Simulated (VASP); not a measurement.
Input of a VASP 6.6.1 run:

File INCAR:

```
ALGO = Fast
EDIFF = 1E-6
ENCUT = 520
GGA = PE
ISIF = 2
ISMEAR = -1
LASPH = T
LCHARG = F
LREAL = Auto
LWAVE = F
NBANDS = 110
NELM = 100
PREC = Accurate
SIGMA = 0.1
```

File KPOINTS:

```
k-points
0
Gamma
  2 2 2
```

The input POSCAR:

```
Y8O8F7
1.0
    7.6563717800     -0.0000005800     -0.0000002000
   -3.8281853900      6.6306127500      0.0000002700
   -1.9140926900      1.1051020500      6.3483850800
Y F O
8 7 8
Direct
    0.1217350999      0.3751697074      0.7249131653
    0.3812634007      0.1246880020      0.2728303373
    0.1205240963      0.8868608298      0.7213807491
    0.3812269992      0.6201286497      0.2832392626
    0.6207315358      0.3810019437      0.7244661380
    0.8810460550      0.1234398841      0.2739796217
    0.6234967923      0.8845291356      0.7067294799
    0.8832570478      0.6226324308      0.2824173370
    0.1829670763      0.3312939425      0.1011619395
    0.3124874485      0.1822016782      0.8950534572
    0.1802730585      0.8002675420      0.0953621767
    0.4104229017      0.7204688876      0.9403394426
    0.6930246925      0.3237105877      0.0988957102
    0.8067137060      0.1572450706      0.8998836786
    0.8061698556      0.7048247179      0.9095021644
    0.0586382357      0.4387782070      0.3729019055
    0.4344853424      0.0616650682      0.6319281234
    0.0650117857      0.9447640842      0.3503552053
    0.4371452322      0.5573973199      0.6387758282
    0.5646591096      0.4355655992      0.3654327780
    0.9451555610      0.0649973994      0.6307209032
    0.5585908591      0.9478468142      0.3540199322
    0.9522425687      0.5638480072      0.6599985643
```

Potentials or basis: VASP PAW PBE potentials, release 64 (Y_sv, F, O).

Command:

```sh
$ cat potpaw_PBE.64/Y_sv/POTCAR potpaw_PBE.64/F/POTCAR potpaw_PBE.64/O/POTCAR > POTCAR
$ mpirun -np 1 vasp_std > vasp.out
```

(1) Estimate the largest force.

(2) Estimate the band gap on the k mesh.

## Answers

(1) 0.361 eV/Å.

(2) none (metal or under the smearing width).

Caveat: the k mesh is coarse (spacing up to 0.49 Å⁻¹), so the values aren't converged; an odd number of electrons without spin polarisation forces a metal; a magnetic or distorted state may lie lower.

Cost: the PBE single point behind this (23 atoms in its input) took 18 min (wall time) on one MPI rank of Intel Xeon Platinum 8488C (Sapphire Rapids). The host was shared with other jobs.
